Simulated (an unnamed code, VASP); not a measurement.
## Cross-check of GaAs between VASP and the unnamed code

One calculation is typed for both programs; each brings its own data sets. How far apart do they land? The cell is taken from a series of runs on this material, whose earlier steps may have relaxed, scaled, displaced or heated it; both programs get it as it stands.

Calculated with the unnamed code; plane waves, with VASP 6.6.1 beside it; PBE.

## 1. Set-up

It takes space group R3m (No. 160, trigonal). Conventional cell: a = 4.225 Å, b = 4.225 Å, c = 9.802 Å, α = 90.00°, β = 90.00°, γ = 120.00°. Nearest to Ga lie 4 As at 2.49 to 2.56 Å. Nearest to As lie 4 Ga at 2.49 to 2.56 Å. Farther neighbours are not listed.

Coordinates:

```xyz
2
Lattice="-0.1056 2.8823 2.8823 2.8823 -0.1056 2.8823 2.8823 2.8823 -0.1056" Properties=species:S:1:pos:R:3 pbc="T T T"
Ga    0.0121    0.0121    0.0121
As    4.2320    4.2320    4.2320
```

## 2. VASP: zone-centre phonons, PBE

Second derivatives magnify differences that forces hide, and they need a tight electronic threshold.

Lines of VASP's logs that name or quote its potential files are left out.

INCAR

```
SYSTEM = GaAs
PREC = Accurate
ENCUT = 500
EDIFF = 1E-08
NELM = 120
ISMEAR = 0
SIGMA = 0.02
LREAL = .FALSE.
ALGO = Normal
GGA = PE
NBANDS = 15
LORBIT = 11
LWAVE = .FALSE.
LCHARG = .FALSE.
ISIF = 2
IBRION = 8
LASPH = .TRUE.
GGA_COMPAT = .FALSE.
EFERMI = MIDGAP
KPAR = 2
```

POSCAR

```
GaAs
1.0
   -0.1056100292      2.8822550384      2.8822550384
    2.8822550384     -0.1056100292      2.8822550384
    2.8822550384      2.8822550384     -0.1056100292
Ga As
1 1
Direct
    0.0021455637      0.0021455637      0.0021455637
    0.7478544363      0.7478544363      0.7478544363
```

KPOINTS

```
Automatic mesh
0
Gamma
12 12 12
0 0 0
```

PAW data sets: Ga_d and As (PBE family, release 64).

Started as:

```
mpirun -np 2 vasp_std
```

Numbers of over 12 decimals in the logs are rounded to 6 here.

The log of the run:

```text
[banner, memory and clock lines left out]
running    2 mpi-ranks, on    1 nodes
 distrk:  each k-point on    1 cores,    2 groups
 distr:  one band on    1 cores,    1 groups

 POSCAR found type information on POSCAR GaAs
 POSCAR found :  2 types and       2 ions
 LDA part: xc-table for (Slater+PW92), standard interpolation
 POSCAR, INCAR and KPOINTS ok, starting setup
 FFT: planning ... GRIDC
 FFT: planning ... GRID_SOFT
 FFT: planning ... GRID
 WAVECAR not read
 entering main loop
       N       E                     dE             d eps       ncg     rms          rms(c)
DAV:   1     0.816349011982E+02    0.81635E+02   -0.88153E+03  5750   0.154E+03
DAV:   2    -0.182708906980E+01   -0.83462E+02   -0.80074E+02  6433   0.308E+02
DAV:   3    -0.825504081600E+01   -0.64280E+01   -0.64005E+01  6888   0.689E+01
DAV:   4    -0.835795854550E+01   -0.10292E+00   -0.10289E+00  6829   0.977E+00
DAV:   5    -0.835952093713E+01   -0.15624E-02   -0.15623E-02  7274   0.105E+00    0.259E+00
DAV:   6    -0.823007938306E+01    0.12944E+00   -0.22632E-01  8695   0.751E+00    0.154E+00
DAV:   7    -0.821620169068E+01    0.13878E-01   -0.54256E-02  7171   0.161E+00    0.544E-01
DAV:   8    -0.821717215709E+01   -0.97047E-03   -0.93261E-03  6895   0.110E+00    0.846E-02
DAV:   9    -0.821759044141E+01   -0.41828E-03   -0.96542E-04  7014   0.406E-01    0.546E-02
DAV:  10    -0.821765585483E+01   -0.65413E-04   -0.68183E-05  7106   0.710E-02    0.292E-02
DAV:  11    -0.821771193141E+01   -0.56077E-04   -0.81329E-05  6594   0.693E-02    0.368E-03
DAV:  12    -0.821771259020E+01   -0.65879E-06   -0.20530E-06  7392   0.173E-02    0.157E-03
DAV:  13    -0.821771292855E+01   -0.33834E-06   -0.55807E-07  6734   0.499E-03    0.581E-04
DAV:  14    -0.821771292665E+01    0.18990E-08   -0.26412E-08  7357   0.131E-03
   1 F= -.82177129E+01 E0= -.82177129E+01  d E =-.740725E-12
 Linear response reoptimize wavefunctions to high precision
DAV:   1    -0.821771298144E+01   -0.54791E-07   -0.66064E-09  6601   0.674E-04
DAV:   2    -0.821771298145E+01   -0.13642E-10   -0.18339E-10  5222   0.107E-04
 Linear response DOF=           2
 Linear response progress:
  Degree of freedom:   1/  2
       N       E                     dE             d eps       ncg     rms          rms(c)
RMM:   1    -0.164210394773E+00   -0.16421E+00    0.59824E-02 18085   0.780E+00
RMM:   2    -0.163331992967E+00    0.87840E-03   -0.25204E-02 27402   0.132E+00    0.411E-02
RMM:   3    -0.163450126839E+00   -0.11813E-03   -0.33978E-03 28776   0.406E-01    0.255E-02
RMM:   4    -0.163261988108E+00    0.18814E-03   -0.16619E-03 30426   0.188E-01    0.932E-03
RMM:   5    -0.163242629186E+00    0.19359E-04   -0.65857E-05 30037   0.481E-02    0.424E-03
RMM:   6    -0.163254556296E+00   -0.11927E-04   -0.12862E-05 28962   0.202E-02    0.637E-04
RMM:   7    -0.163253764705E+00    0.79159E-06   -0.24977E-06 29473   0.861E-03    0.378E-04
RMM:   8    -0.163256998012E+00   -0.32333E-05    0.89166E-08 29182   0.388E-03    0.156E-04
RMM:   9    -0.163259478063E+00   -0.24801E-05   -0.39216E-07 28860   0.172E-03    0.339E-05
RMM:  10    -0.163259589597E+00   -0.11153E-06   -0.38435E-09 29457   0.845E-04    0.208E-05
RMM:  11    -0.163260030394E+00   -0.44080E-06    0.25990E-07 29060   0.407E-04    0.106E-05
RMM:  12    -0.163259881346E+00    0.14905E-06    0.20623E-07 29430   0.192E-04    0.602E-06
RMM:  13    -0.163259997336E+00   -0.11599E-06    0.81376E-08 29873   0.102E-04    0.208E-06
RMM:  14    -0.163259987805E+00    0.95315E-08    0.10427E-07 28421   0.583E-05    0.230E-06
RMM:  15    -0.163260022459E+00   -0.34654E-07    0.52866E-08 30379   0.357E-05    0.921E-07
RMM:  16    -0.163260039505E+00   -0.17046E-07    0.31687E-08 29220   0.244E-05    0.311E-07
RMM:  17    -0.163260046445E+00   -0.69408E-08    0.26519E-08 27151   0.192E-05    0.539E-08
 first order change of Fermi-energy   0.16554E+01
 force on displaced ion       1 direction 1 :  -7.202  -0.428  -0.428
 Linear response progress:
  Degree of freedom:   2/  2
       N       E                     dE             d eps       ncg     rms          rms(c)
RMM:   1    -0.442043058947E-01   -0.44204E-01    0.65137E-02 31500   0.133E+00
RMM:   2    -0.435791157056E-01    0.62519E-03   -0.32061E-03 25298   0.324E-01    0.746E-02
RMM:   3    -0.435753438027E-01    0.37719E-05   -0.22564E-04 29136   0.106E-01    0.425E-02
RMM:   4    -0.437860564560E-01   -0.21071E-03   -0.38435E-05 28980   0.500E-02    0.415E-03
RMM:   5    -0.437994384585E-01   -0.13382E-04   -0.23262E-06 29361   0.141E-02    0.217E-03
RMM:   6    -0.437903664126E-01    0.90720E-05   -0.68365E-07 27719   0.532E-03    0.502E-04
RMM:   7    -0.437889370357E-01    0.14294E-05   -0.19331E-07 29262   0.198E-03    0.136E-04
RMM:   8    -0.437888932939E-01    0.43742E-07   -0.12046E-08 28499   0.800E-04    0.512E-05
RMM:   9    -0.437887909162E-01    0.10238E-06    0.42875E-08 28626   0.313E-04    0.136E-05
RMM:  10    -0.437887066300E-01    0.84286E-07    0.37546E-08 27665   0.127E-04    0.530E-06
RMM:  11    -0.437887230800E-01   -0.16450E-07    0.48327E-08 29035   0.547E-05    0.167E-06
RMM:  12    -0.437887246959E-01   -0.16159E-08    0.44297E-08 28899   0.232E-05    0.647E-07
 first order change of Fermi-energy  -0.16549E+01
 force on displaced ion       2 direction 1 :  -7.186  -0.435  -0.435
 Linear response finished
```

Parts of OUTCAR (step 2):

```text
ion  position               nearest neighbor table
   1  0.002  0.002  0.002-   2 2.49   2 2.56   2 2.56   2 2.56
   2  0.748  0.748  0.748-   1 2.49   1 2.56   1 2.56   1 2.56

  LATTYP: Found a trigonal (rhomboedric) cell.
 ALAT       =     4.0774920835
 COS(alpha) =     0.4630476981

 Subroutine GETGRP returns: Found  6 space group operations
 (whereof  6 operations were pure point group operations)

The static configuration has the point symmetry C_3v.

 Found    189 irreducible k-points:

   k-points           NKPTS =    189   k-points in BZ     NKDIM =    189   number of bands    NBANDS=     15

   dimension x,y,z NGX =    30 NGY =   30 NGZ =   30
   dimension x,y,z NGXF=    60 NGYF=   60 NGZF=   60

   ENCUT  =  500.0 eV  36.75 Ry    6.06 a.u.   7.43  7.43  7.43*2*pi/ulx,y,z

   NELECT =      18.0000    total number of electrons

 k-points in reciprocal lattice and weights: Automatic mesh
   0.00000000  0.00000000  0.00000000       0.001
   0.08333333  0.00000000  0.00000000       0.003
   0.16666667  0.00000000  0.00000000       0.003
   0.25000000  0.00000000  0.00000000       0.003
   0.33333333  0.00000000  0.00000000       0.003
   0.41666667  0.00000000  0.00000000       0.003
   0.50000000  0.00000000  0.00000000       0.002
   0.08333333  0.08333333  0.00000000       0.003
   0.16666667  0.08333333  0.00000000       0.007
[...]
-0.41666667  0.50000000  0.41666667       0.003
   0.50000000  0.50000000  0.50000000       0.001

 average (electrostatic) potential at core
       1 -67.2591       2 -51.2412

  Total       -0.9723118     -0.9723118     -0.9723118      0.5041176      0.5041176      0.5041176
  in kB      -30.8362919    -30.8362919    -30.8362919     15.9877923     15.9877923     15.9877923
  external PRESSURE =     -30.8362919 kB  Pullay stress =       0.0000000 kB

  energy-cutoff  :      500.00
  volume of cell :       50.52
      direct lattice vectors                 reciprocal lattice vectors
    -0.105610029  2.882255038  2.882255038    -0.164220494  0.170466641  0.170466641
     2.882255038 -0.105610029  2.882255038     0.170466641 -0.164220494  0.170466641
     2.882255038  2.882255038 -0.105610029     0.170466641  0.170466641 -0.164220494

 POSITION                                       TOTAL-FORCE (eV/Angst)
 -----------------------------------------------------------------------------------
      0.01214      0.01214      0.01214         0.000600      0.000600      0.000600
      4.23203      4.23203      4.23203        -0.000600     -0.000600     -0.000600
 -----------------------------------------------------------------------------------
    total drift:                                0.000006      0.000006      0.000005

 Eigenvectors and eigenvalues of the dynamical matrix
 ----------------------------------------------------

   1 f  =    7.384355 THz    46.397269 2PiTHz  246.315558 cm-1    30.539223 meV
             X         Y         Z           dx          dy          dz
      0.012142  0.012142  0.012142     0.415537    0.415537    0.415537
      4.232034  4.232034  4.232034    -0.400827   -0.400827   -0.400827

   2 f  =    6.765051 THz    42.506072 2PiTHz  225.657825 cm-1    27.977992 meV
             X         Y         Z           dx          dy          dz
      0.012142  0.012142  0.012142    -0.435946   -0.123916    0.559862
      4.232034  4.232034  4.232034     0.419810    0.119329   -0.539139

   3 f  =    6.765051 THz    42.506072 2PiTHz  225.657825 cm-1    27.977992 meV
             X         Y         Z           dx          dy          dz
      0.012142  0.012142  0.012142    -0.394779    0.574930   -0.180151
      4.232034  4.232034  4.232034     0.380167   -0.553649    0.173483

   4 f/i=    0.000307 THz     0.001932 2PiTHz    0.010256 cm-1     0.001272 meV
             X         Y         Z           dx          dy          dz
      0.012142  0.012142  0.012142    -0.400827   -0.400827   -0.400827
      4.232034  4.232034  4.232034    -0.415537   -0.415537   -0.415537

   5 f/i=    0.005945 THz     0.037355 2PiTHz    0.198313 cm-1     0.024588 meV
             X         Y         Z           dx          dy          dz
      0.012142  0.012142  0.012142    -0.432490    0.532930   -0.100440
      4.232034  4.232034  4.232034    -0.449114    0.553415   -0.104301

   6 f/i=    0.005945 THz     0.037355 2PiTHz    0.198313 cm-1     0.024588 meV
             X         Y         Z           dx          dy          dz
      0.012142  0.012142  0.012142    -0.365677   -0.191709    0.557385
      4.232034  4.232034  4.232034    -0.379732   -0.199078    0.578810

 ELASTIC MODULI CONTR FROM IONIC RELAXATION (kBar)
 Direction    XX          YY          ZZ          XY          YZ          ZX
 --------------------------------------------------------------------------------
 XX          -5.2249     -5.0773     -5.0773    -13.9358    -16.8088    -14.3433
 YY          -5.0773     -5.2249     -5.0773    -14.3433    -13.9358    -16.8088
 ZZ          -5.0773     -5.0773     -5.2249    -16.8088    -14.3433    -13.9358
 XY         -13.9358    -14.3433    -16.8088    -76.8034    -27.6900    -27.6900
 YZ         -16.8088    -13.9358    -14.3433    -27.6900    -76.8034    -27.6900
 ZX         -14.3433    -16.8088    -13.9358    -27.6900    -27.6900    -76.8034
 --------------------------------------------------------------------------------
```

The gap is read on the k-mesh alone, so it is an upper bound where the band edges lie off the mesh. Energies printed during the response cycles are not total energies of the cell.

## 3. The unnamed code: zone-centre phonons, PBE

The unnamed code runs on its PAW soft_1 files.

The same cell, functional, mesh and smearing now go to the unnamed code, which takes its cutoff from its data sets.

input.yaml

```yaml
crystal:
  lattice:
    - [-0.1056100292, 2.8822550384, 2.8822550384]
    - [2.8822550384, -0.1056100292, 2.8822550384]
    - [2.8822550384, 2.8822550384, -0.1056100292]
  atoms:
    - { symbol: Ga, position: [0.0021455637, 0.0021455637, 0.0021455637] }
    - { symbol: As, position: [0.7478544363, 0.7478544363, 0.7478544363] }
kpoints:
  mp_grid: { grid: [12, 12, 12] }
hamiltonian:
  xc: pbe
  pseudopotentials: { kind: paw, paw: { folder: soft_1 } }
scf:
  occupations: { method: gaussian, width: 0.02 }
output:
  eigenvalues: true
phonons:
  method: dfpt
```

Started as:

```
dft run input.yaml --threads 4 --pin off --max-ram 10240MiB --backend cpu --events-out ev --progress --plain --runs-dir out
```

The log of the run:

```text
Engine: dft, aarch64-unknown-linux-gnu
Pseudopotentials: kind: paw
Pseudopotential: Ga, paw, valence charge 13, recommended cutoff 420 eV (normal), soft_1/Ga.paw
Pseudopotential: As, paw, valence charge 15, recommended cutoff 420 eV (normal), soft_1/As.paw
Functional definition: PBE
  parameter kappa = 0.804
  parameter beta = 0.066725
  exchange = pbe_x(kappa = kappa, mu = beta*pi^2/3)
  correlation = pbe_c(beta = beta)
Crystal: 2 atoms, lattice volume = 50.519 Å³
Basis set: ecut = 420 eV, 983 PW (Γ), exchange–correlation on 60×60×60 points (8 copies of the dense FFT grid, shifted against one another)
Bands: 18, of which v1, the nominal top of the filled ones, is band 14 counted from 1 (13 counted from 0)
Symmetry: 6 space group operations
k-points: 476 of 1728 (irreducible under 2 space group operations, time reversal used)
Non-local potential: Ga, projectors of the file, l = 0: 2, l = 1: 2, l = 2: 3, l = 3: 1
Non-local potential: As, projectors of the file, l = 0: 2, l = 1: 2, l = 2: 3, l = 3: 1
PAW form: soft (Blöchl's): semilocal exchange-correlation on the pseudo side does not see the compensation charge
PAW one-centre angular grid: Ga, 590 points (default); XC on 64 Gauss nodes
PAW one-centre angular grid: As, 590 points (default); XC on 64 Gauss nodes
Initial density: superposition of atomic densities (chi_scale 0.1, normalization cell, long waves kept (reshape's long-wave potential 0.00 eV rms))
Initial wavefunctions: pseudopotential atomic-orbital guess
Functional: x = pbe(κ = 0.804, μ = 0.219515), c = pbe(β = 0.066725)
SCF iter   1: F=—  HF=-8639.892687 eV  |F-HF|=—  |Δ(HF+E_count)|=         —  Δρ=3.99e-2  dr2=4.39e-1  ethr=3.10e-3  ⟨swp⟩=6.0  Hψ=39958  notcnv=0
preconditioner: auto → none  [insulator: Δε(μ)=0.158 eV  Ē_g=15.228 eV  σ=0.020 eV  W_gap=1.00  n_scr=14 (ndim 8)  ℏωp=22.2 eV  f_vac=0.016  D(μ)=0.00/eV (n_scr^D=0)  ε∞_Penn≈3.1]
SCF iter   2: F=—  HF=-8639.825757 eV  |F-HF|=—  |Δ(HF+E_count)|=   6.69e-2  Δρ=1.68e-2  dr2=8.09e-2  ethr=1.57e-3  ⟨swp⟩=2.0  Hψ=14280  notcnv=0
SCF iter   3: F=—  HF=-8639.821685 eV  |F-HF|=—  |Δ(HF+E_count)|=   4.07e-3  Δρ=6.01e-3  dr2=1.34e-2  ethr=2.89e-4  ⟨swp⟩=2.0  Hψ=14760  notcnv=0
SCF iter   4: F=—  HF=-8639.811826 eV  |F-HF|=—  |Δ(HF+E_count)|=   9.86e-3  Δρ=7.71e-4  dr2=1.13e-4  ethr=4.79e-5  ⟨swp⟩=3.0  Hψ=15849  notcnv=0
SCF iter   5: F=—  HF=-8639.811909 eV  |F-HF|=—  |Δ(HF+E_count)|=   8.33e-5  Δρ=2.31e-4  dr2=1.66e-5  ethr=4.03e-7  ⟨swp⟩=2.2  Hψ=14845  notcnv=0
SCF iter   6: F=—  HF=-8639.811917 eV  |F-HF|=—  |Δ(HF+E_count)|=   7.59e-6  Δρ=5.67e-5  dr2=1.43e-6  ethr=5.93e-8  ⟨swp⟩=2.0  Hψ=15232  notcnv=0
SCF iter   7: F=—  HF=-8639.811918 eV  |F-HF|=—  |Δ(HF+E_count)|=   6.42e-7  Δρ=1.12e-5  dr2=4.81e-8  ethr=5.09e-9  ⟨swp⟩=2.0  Hψ=15232  notcnv=0
SCF iter   8: F=—  HF=-8639.811918 eV  |F-HF|=—  |Δ(HF+E_count)|=   7.59e-8  Δρ=1.79e-6  dr2=1.32e-9  ethr=1.72e-10  ⟨swp⟩=2.0  Hψ=15232  notcnv=0
SCF iter   9: F=—  HF=-8639.811918 eV  |F-HF|=—  |Δ(HF+E_count)|=   2.26e-9  Δρ=5.92e-7  dr2=1.58e-10  ethr=4.72e-12  ⟨swp⟩=2.0  Hψ=15232  notcnv=0
SCF iter  10: F=—  HF=-8639.811918 eV  |F-HF|=—  |Δ(HF+E_count)|=  5.86e-10  Δρ=1.44e-7  dr2=1.52e-11  ethr=1.00e-12  ⟨swp⟩=2.0  Hψ=10472  notcnv=0
SCF iter  11: F=-8639.811918 eV  HF=-8639.811918 eV  |F-HF|=1.82e-12  |Δ(HF+E_count)|=  1.82e-12  Δρ=2.87e-8  dr2=2.75e-13  ethr=1.00e-12  ⟨swp⟩=5.0  Hψ=36836  notcnv=0
SCF 1 converged in 11 iterations: F = -8639.811918 eV  dr2 = 2.75e-13
  greatest PAW one-centre occupation: 0.999 electrons in one spin orbital (limit 2), on the As atom at site 1 (counted from 0), in its partial waves of l = 2
DFPT response loops at Γ: preconditioner auto → Resta (q_TF=auto, 2.473 Å⁻¹)  ε∞=18.8 (no band partly filled); β = 1.00, the filter's whole step (`scf.mixing.beta` (0.50) is not read by the response loops at its default; to damp them type it under 1.00, their step now; it binds the ground state too); Broyden in place of MSR1
SCF converged after 11 iterations
Free energy (F): -8639.811918 eV
Harris-Foulkes:  -8639.811918 eV  (|F-HF|=1.82e-12)
Internal energy: -8639.811918 eV  (E = F + TS)
E sigma→0 (E₀):  -8639.811918 eV
Fermi energy:    6.658751 eV
--- Per-component energies (eV) ---
  E_band       = -353.243886
  E_kinetic    = 207.046815
  E_local      = -3818.881952  (includes V_loc(G=0)·N_el)
  E_nonlocal   = -486.813017
  E_hartree    = 2195.863542
  E_xc         = -132.563675
  E_vxc        = -128.134756  (∫ρ·V_xc dr)
  E_paw        = -4004.334229  (= ΣΔE_a)
  E_vpaw       = -518.187855  (= ΣTr[D̂ρ^β])
  E_aug_tail   = -0.000190  (compensation charges beyond the density's cutoff)
  E_ewald      = -2600.129211
  E_smearing   = -0.000000  (= −TS)
  E_closure    = 0.000000  (closes the sum)
  Σ components = -8639.811918   (vs F -8639.811918, Δ=0.00e0)
--- Band table (eV; the first three rows and the last of 476) ---
  k-point 0: bands = [... 10 lower, -5.4617, 6.1424, 6.4303, 6.4303, 6.7415, 10.0522, 10.0522, 10.6585]
  k-point 1: bands = [... 10 lower, -5.3948, 5.0398, 6.3470, 6.5718, 7.3349, 10.1945, 10.2119, 10.7478]
  k-point 2: bands = [... 10 lower, -5.2005, 3.7389, 6.1468, 6.3476, 7.7514, 10.5332, 10.7253, 11.1129]
  k-point 475: bands = [... 10 lower, -3.8349, 0.5058, 5.3233, 5.3233, 6.8008, 10.8960, 10.8960, 13.8802]
--- Phonons (Γ-DFPT): 2 representative perturbations + reference, on 476 of 1728 k-points (Σ response iterations 6) ---
  k mesh reduced under 2 symmetry operations, with k and −k counted as one. Each operation leaves every solved perturbation unchanged. A smaller set is not used because it would not reduce the number of displacements times k-points to solve
  ASR residual: 3.504e-5 → 0.000e0 eV/Å²; symmetrization residual: 1.948e-6 eV/Å²
  ASR residual per site (eV/Å²): 3.50e-5 1.11e-5
  Γ frequencies (cm⁻¹): 0.00 0.00 0.00 224.49 224.49 245.46
  non-analytic LO–TO correction: not included (Born effective charges unavailable; polar crystals: no LO–TO splitting at Γ)
```

Wall time 39 s (4 threads of Arm Neoverse V1, shared host); peak memory 1.5 GiB.

## 4. Differences

Known differences besides the potentials themselves: the data sets hold 28 valence electrons in the unnamed code (on its PAW soft_1 files) and 18 in VASP; the cutoff is 420 eV in the unnamed code and 500 eV in VASP. Total energies have different zeros and are not compared.

The two programs side by side:

```
                  quantity  unnamed  VASP  difference
optical mode 1 to 2 (cm⁻¹)   224.5  225.7     -0.52 %
     optical mode 3 (cm⁻¹)   245.5  246.3     -0.35 %
```

Modes are paired by rising frequency, not by their patterns, so a pair may set unlike modes beside each other; they are those without the splitting of longitudinal modes.

## 5. Results

- r.m.s. difference of the optical zone-centre modes, each program's sorted by frequency (zone-centre phonons, PBE): 1.1 cm⁻¹
- difference in optical mode 1 to 2 (zone-centre phonons, PBE): -0.5 %

The r.m.s. difference of the optical zone-centre modes, each program's sorted by frequency is 1.1 cm⁻¹ (zone-centre phonons, PBE). The data sets hold unlike numbers of valence electrons (28 in the unnamed code and 18 in VASP), so part of the differences may come from the potentials. Among the rows given in per cent, the largest difference of the zone-centre phonons, PBE pair is in optical mode 1 to 2, -0.5 %. How closely two codes agree says nothing of how well the functional describes the real material.

[Lines on the potential files, build, host, timing and source positions are cut from VASP's logs without a mark.]

[Logs are printed without paths, hosts, clocks, repeated set-up lines and the standing remarks that a program may print on its own settings, such as how far it seeks lower states.]

[Hosts, paths, dates, database ids (printed as entryN), source tags and the programs' standing remarks are cut or masked in the printed files.]

[VASP runs that did not converge can be left out without a line of their own.]
